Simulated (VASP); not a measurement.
# RbSrCl3 (Pm-3m) in VASP: single point with r2SCAN

Aim: the single point of RbSrCl3 with r2SCAN.

All numbers are computed with VASP 6.6.1; they aren't measurements. Logs are shortened: lines on timing, memory, paths and dates and some standing lists are left out, and cuts for length are marked.

## Step 1: The cell of the first run

Symmetry: Pm-3m, No. 221, cubic system. The conventional cell has a = 5.696 Å, b = 5.696 Å, c = 5.696 Å, α = 90.00°, β = 90.00°, γ = 90.00°. Rb (site symmetry m-3m) has 12 Cl at 4.03 Å and 8 Sr at 4.93 Å within 5.3 Å. Within 3.8 Å of Sr (site symmetry m-3m) lie 6 Cl at 2.85 Å. Cl (site symmetry 4/mmm) has 2 Sr at 2.85 Å within 3.8 Å.

## Step 2: Single point, r2SCAN

POSCAR

```
RbSrCl3
1.0
    5.6963040000      0.0000000000      0.0000000000
    0.0000000000      5.6963040000      0.0000000000
    0.0000000000      0.0000000000      5.6963040000
Rb Sr Cl
1 1 3
Direct
    0.5000000000      0.5000000000      0.5000000000
    0.0000000000      0.0000000000      0.0000000000
    0.5000000000      0.0000000000      0.0000000000
    0.0000000000      0.5000000000      0.0000000000
    0.0000000000      0.0000000000      0.5000000000
```

INCAR.step1

```
SYSTEM = RbSrCl3
ALGO = Normal ; EDIFF = 1E-5
ENCUT = 550 ; GGA = PE
GGA_COMPAT = .FALSE. ; ISMEAR = 0
LASPH = .TRUE. ; LCHARG = .FALSE.
LREAL = .FALSE. ; LWAVE = .TRUE.
NBANDS = 28 ; NELM = 120
PREC = Accurate ; SIGMA = 0.01
```

INCAR.step2

```
SYSTEM = RbSrCl3
ALGO = Normal ; EDIFF = 1E-6
ENCUT = 550 ; GGA_COMPAT = .FALSE.
ISIF = 2 ; ISMEAR = 0
ISTART = 1 ; LASPH = .TRUE.
LCHARG = .FALSE. ; LMIXTAU = .TRUE.
LREAL = .FALSE. ; LWAVE = .FALSE.
METAGGA = R2SCAN ; NBANDS = 28
NELM = 120 ; PREC = Accurate
SIGMA = 0.01
```

KPOINTS

```
k-points
0
G
  4 4 4
  0 0 0
```

Potentials or basis: VASP PAW PBE potentials, release 64 (Rb_sv, Sr_sv, Cl).

Started as:

```console
$ cat potpaw_PBE.64/Rb_sv/POTCAR potpaw_PBE.64/Sr_sv/POTCAR potpaw_PBE.64/Cl/POTCAR > POTCAR
$ cp INCAR.step1 INCAR
$ mpirun -np 1 vasp_std > vasp.out
$ cp INCAR.step2 INCAR
$ mpirun -np 1 vasp_std > vasp.out
```

OUTCAR:

```text
SYSTEM = RbSrCl3
   EDIFF = 1E-6
   ENCUT = 550
   ISIF = 2
   ISMEAR = 0
   ISTART = 1
   LASPH = .TRUE.
   LREAL = .FALSE.
   METAGGA = R2SCAN
   NELM = 120
   PREC = Accurate

 ion  position               nearest neighbor table
   1  0.500  0.500  0.500-   3 4.03   4 4.03   5 4.03   3 4.03   4 4.03   3 4.03   5 4.03   3 4.03
                             4 4.03   5 4.03   4 4.03   5 4.03   2 4.93   2 4.93   2 4.93   2 4.93
   2  0.000  0.000  0.000-   3 2.85   4 2.85   5 2.85   5 2.85   4 2.85   3 2.85   1 4.93   1 4.93
                             1 4.93   1 4.93   1 4.93   1 4.93   1 4.93   1 4.93
   3  0.500  0.000  0.000-   2 2.85   2 2.85   1 4.03   1 4.03   1 4.03   1 4.03
   4  0.000  0.500  0.000-   2 2.85   2 2.85   1 4.03   1 4.03   1 4.03   1 4.03
   5  0.000  0.000  0.500-   2 2.85   2 2.85   1 4.03   1 4.03   1 4.03   1 4.03

  LATTYP: Found a simple cubic cell.
 ALAT       =     5.6963040000

  Lattice vectors:

 A1 = (   5.6963040000,   0.0000000000,   0.0000000000)
 A2 = (   0.0000000000,   5.6963040000,   0.0000000000)
 A3 = (   0.0000000000,   0.0000000000,   5.6963040000)

Analysis of symmetry for initial positions (statically):
=====================================================================
 Subroutine PRICEL returns:
 Original cell was already a primitive cell.

 Routine SETGRP: Setting up the symmetry group for a
 simple cubic supercell.

 Subroutine GETGRP returns: Found 48 space group operations
 (whereof 48 operations were pure point group operations)
 out of a pool of 48 trial point group operations.

The static configuration has the point symmetry O_h .

Analysis of symmetry for dynamics (positions and initial velocities):
=====================================================================
 Subroutine PRICEL returns:
 Original cell was already a primitive cell.

 Routine SETGRP: Setting up the symmetry group for a
 simple cubic supercell.

 Subroutine GETGRP returns: Found 48 space group operations
 (whereof 48 operations were pure point group operations)
 out of a pool of 48 trial point group operations.

The dynamic configuration has the point symmetry O_h .

 Subroutine INISYM returns: Found 48 space group operations
 (whereof 48 operations are pure point group operations),
 and found     1 'primitive' translations

----------------------------------------------------------------------------------------

                                     Primitive cell

  volume of cell :     184.8330

  direct lattice vectors                    reciprocal lattice vectors
     5.696304000  0.000000000  0.000000000     0.175552428  0.000000000  0.000000000
     0.000000000  5.696304000  0.000000000     0.000000000  0.175552428  0.000000000
     0.000000000  0.000000000  5.696304000     0.000000000  0.000000000  0.175552428

  length of vectors
     5.696304000  5.696304000  5.696304000     0.175552428  0.175552428  0.175552428

  position of ions in fractional coordinates (direct lattice)
     0.500000000  0.500000000  0.500000000
     0.000000000  0.000000000  0.000000000
     0.500000000  0.000000000  0.000000000
     0.000000000  0.500000000  0.000000000
     0.000000000  0.000000000  0.500000000

  ion indices of the primitive-cell ions
   primitive index   ion index
                 1           1
                 2           2
                 3           3
                 4           4
                 5           5

----------------------------------------------------------------------------------------

 KPOINTS: k-points

Automatic generation of k-mesh.
 Grid dimensions read from file:
 generate k-points for:    4    4    4

 Generating k-lattice:

  Cartesian coordinates                     Fractional coordinates (reciprocal lattice)
     0.043888107  0.000000000  0.000000000     0.250000000  0.000000000  0.000000000
     0.000000000  0.043888107  0.000000000     0.000000000  0.250000000  0.000000000
     0.000000000  0.000000000  0.043888107     0.000000000  0.000000000  0.250000000

  Length of vectors
     0.043888107  0.043888107  0.043888107

  Shift w.r.t. Gamma in fractional coordinates (k-lattice)
     0.000000000  0.000000000  0.000000000

 Subroutine IBZKPT returns following result:
 ===========================================

 Found     10 irreducible k-points:

 Following reciprocal coordinates:
            Coordinates               Weight
  0.000000  0.000000  0.000000      1.000000
  0.250000  0.000000  0.000000      6.000000
  0.500000  0.000000  0.000000      3.000000
  0.250000  0.250000  0.000000     12.000000
  0.500000  0.250000  0.000000     12.000000
  0.500000  0.500000  0.000000      3.000000
  0.250000  0.250000  0.250000      8.000000
  0.500000  0.250000  0.250000     12.000000
  0.500000  0.500000  0.250000      6.000000
  0.500000  0.500000  0.500000      1.000000
   k-points           NKPTS =     10   k-points in BZ     NKDIM =     10   number of bands    NBANDS=     28
   number of dos      NEDOS =    301   number of ions     NIONS =      5
   total plane-waves  NPLWV = 110592
   dimension x,y,z NGX =    48 NGY =   48 NGZ =   48
   dimension x,y,z NGXF=    96 NGYF=   96 NGZF=   96
   ions per type =               1   1   3
   NGX,Y,Z   is equivalent  to a cutoff of  14.01, 14.01, 14.01 a.u.
   NGXF,Y,Z  is equivalent  to a cutoff of  28.02, 28.02, 28.02 a.u.
 SYSTEM =  RbSrCl3
   PREC   = accura    normal or accurate (medium, high low for compatibility)
   ISTART =      1    job   : 0-new  1-cont  2-samecut
   ICHARG =      0    charge: 1-file 2-atom 10-const
   ISPIN  =      1    spin polarized calculation?
   LNONCOLLINEAR =      F non collinear calculations
   LSORBIT =      F    spin-orbit coupling
   LASPH  =      T    aspherical Exc in radial PAW
   ENCUT  =  550.0 eV  40.42 Ry    6.36 a.u.  10.89 10.89 10.89*2*pi/ulx,y,z
   NELM   =    120;   NELMIN=  2; NELMDL=  0     # of ELM steps
   EDIFF  = 0.1E-05   stopping-criterion for ELM
   LREAL  =      F    real-space projection
[... 7 lines left out ...]
   TEBEG  =    0.0;   TEEND  =   0.0 temperature during run
   PSTRESS=    0.0 pullay stress
   NELECT =      40.0000    total number of electrons
   NUPDOWN=      -1.0000    fix difference up-down
   EMIN   =  10.00;   EMAX   =-10.00  energy-range for DOS
   EFERMI =   0.00;   METHOD = LEGACY
   ISMEAR =     0;   SIGMA  =   0.01  broadening in eV -4-tet -1-fermi 0-gaus
   EFERMI_NEDOS =   21; number of points for ismear=-14 and -15
   IALGO  =     38    algorithm
   IMIX   =      4    mixing-type and parameters
     AMIX     =   0.40;   BMIX     =  1.00
     AMIX_MAG =   1.60;   BMIX_MAG =  1.00
  volume/ion in A,a.u.               =      36.97       249.46
  Fermi-wavevector in a.u.,A,eV,Ry     =   0.982883  1.857379 13.144021  0.966058
  Thomas-Fermi vector in A             =   2.113999
   LORBIT       =      0    0 simple, 1 ext, 2 COOP (PROOUT), +10 PAW based schemes
   METAGGA = R2SCAN    functional components
   LHFCALC =     F    Hartree Fock is set to
   AEXX    =    0.0000 exact exchange contribution
   IVDW    =     0    specifies the selected vdW correction
   LEPSILON=     F    determine dielectric tensor
   LRPA    =     F    only Hartree local field effects (RPA)
 non-spin polarized calculation
 Gauss-broadening in eV      SIGMA  =   0.01
  energy-cutoff  :      550.00
  volume of cell :      184.83
 maximum number of plane-waves:      5452
 NGX is ok and might be reduce to    48
   NGX = 21   NGY = 21   NGZ = 21

 number of electron      40.0000005 magnetization

 Free energy of the ion-electron system (eV)
  ---------------------------------------------------
  ext. energy  EPLUGINS =         0.00000000
  ---------------------------------------------------
  free energy    TOTEN  =       -59.81876236 eV

  energy without entropy =      -59.81876236  energy(sigma->0) =      -59.81876236

 E-fermi :  -1.9504     XC(G=0):  -7.5240

 val. band max:       -2.0755185778   @ k =   0.5000   0.5000   0.5000
 cond. band min:       3.2408506356   @ k =   0.0000   0.0000   0.0000
 fundamental gap:      5.3163692134
 Fermi energy:        -1.9503557342

 k-point     1 :       0.0000    0.0000    0.0000
  band No.  band energies     occupation
      1     -35.3580      2.00000
      2     -27.7620      2.00000
      3     -16.8412      2.00000
      4     -16.8412      2.00000
      5     -16.8412      2.00000
      6     -15.1513      2.00000
[... 20 lines left out ...]
     27       6.6971      0.00000
     28       6.6971      0.00000

 k-point     2 :       0.2500    0.0000    0.0000
  band No.  band energies     occupation
      1     -35.3577      2.00000
      2     -27.7619      2.00000
      3     -16.9912      2.00000
      4     -16.8406      2.00000
      5     -16.8406      2.00000
      6     -15.1025      2.00000
[... 20 lines left out ...]
     27       6.7023      0.00000
     28       6.9240      0.00000

 k-point     3 :       0.5000    0.0000    0.0000
  band No.  band energies     occupation
      1     -35.3575      2.00000
      2     -27.7618      2.00000
      3     -17.1155      2.00000
      4     -16.8401      2.00000
      5     -16.8401      2.00000
      6     -15.0925      2.00000
[... 20 lines left out ...]
     27       6.6859      0.00000
     28       7.0502      0.00000

 k-point     4 :       0.2500    0.2500    0.0000
  band No.  band energies     occupation
      1     -35.3575      2.00000
      2     -27.7618      2.00000
      3     -16.9922      2.00000
      4     -16.9890      2.00000
      5     -16.8401      2.00000
      6     -15.0428      2.00000
[... 144 lines left out ...]
     27       6.9367      0.00000
     28       7.1920      0.00000

 k-point     9 :       0.5000    0.5000    0.2500
  band No.  band energies     occupation
      1     -35.3568      2.00000
      2     -27.7615      2.00000
      3     -17.1134      2.00000
      4     -17.1134      2.00000
      5     -16.9884      2.00000
      6     -14.7814      2.00000
[... 20 lines left out ...]
     27       7.0782      0.00000
     28       7.3597      0.00000

 k-point    10 :       0.5000    0.5000    0.5000
  band No.  band energies     occupation
      1     -35.3566      2.00000
      2     -27.7614      2.00000
      3     -17.1125      2.00000
      4     -17.1125      2.00000
      5     -17.1125      2.00000
      6     -14.5619      2.00000
[... 20 lines left out ...]
     27       6.9902      0.00000
     28       8.1085      0.00000

------------------------ aborting loop because EDIFF is reached ----------------------------------------

  FORCE on cell =-STRESS in cart. coord.  units (eV):
  Direction    XX          YY          ZZ          XY          YZ          ZX
  --------------------------------------------------------------------------------------
  -------------------------------------------------------------------------------------
  Total       -0.6029308     -0.6029308     -0.6029308      0.0000000      0.0000000     -0.0000000
  in kB       -5.2263509     -5.2263509     -5.2263509      0.0000000      0.0000000     -0.0000000
  external PRESSURE =      -5.2263509 kB  Pullay stress =       0.0000000 kB

 VOLUME and BASIS-vectors are now :
 -----------------------------------------------------------------------------
  energy-cutoff  :      550.00
  volume of cell :      184.83
      direct lattice vectors                 reciprocal lattice vectors
     5.696304000  0.000000000  0.000000000     0.175552428  0.000000000  0.000000000
     0.000000000  5.696304000  0.000000000     0.000000000  0.175552428  0.000000000
     0.000000000  0.000000000  5.696304000     0.000000000  0.000000000  0.175552428

 POSITION                                       TOTAL-FORCE (eV/Angst)
 -----------------------------------------------------------------------------------
      2.84815      2.84815      2.84815         0.000000      0.000000      0.000000
      0.00000      0.00000      0.00000         0.000000      0.000000      0.000000
      2.84815      0.00000      0.00000         0.000000      0.000000      0.000000
      0.00000      2.84815      0.00000         0.000000      0.000000      0.000000
      0.00000      0.00000      2.84815         0.000000      0.000000      0.000000
 -----------------------------------------------------------------------------------
    total drift:                                0.000000     -0.000000      0.000000

  FREE ENERGIE OF THE ION-ELECTRON SYSTEM (eV)
  ---------------------------------------------------
  free  energy   TOTEN  =       -59.8187623632 eV

  energy  without entropy=      -59.8187623632  energy(sigma->0) =      -59.81876236
```

Wall time 3.3 min (1 thread of Intel Xeon 8259CL, shared host); peak memory 0.39 GiB.

What came out:

```yaml
Free_energy: -59.8188 eV
Pressure: -0.5 GPa
Band_gap_on_the_k_mesh: 5.32 eV (least direct gap 5.53 eV)
```

Levels at points of the mesh, in eV from the valence-band top:
```
           k point  band 16  band 17  band 18  band 19  band 20  band 21  band 22  band 23  band 24  band 25
(0.00, 0.00, 0.00)    -0.40    -0.40    -0.21    -0.21    -0.21     5.32     6.66     6.66     6.66     7.46
(0.50, 0.00, 0.00)    -0.62    -0.62    -0.49    -0.28    -0.28     6.91     6.93     7.23     7.86     7.86
(0.50, 0.50, 0.00)    -0.65    -0.65    -0.58    -0.58    -0.01     7.82     7.90     7.90     8.22     8.50
(0.50, 0.50, 0.50)    -1.21    -1.21     0.00     0.00     0.00     7.18     7.87     7.87     7.87     9.07
```

Caveat: the PAW data sets were made with another functional, which shifts forces and pressure a little. A k mesh can miss the band edges.
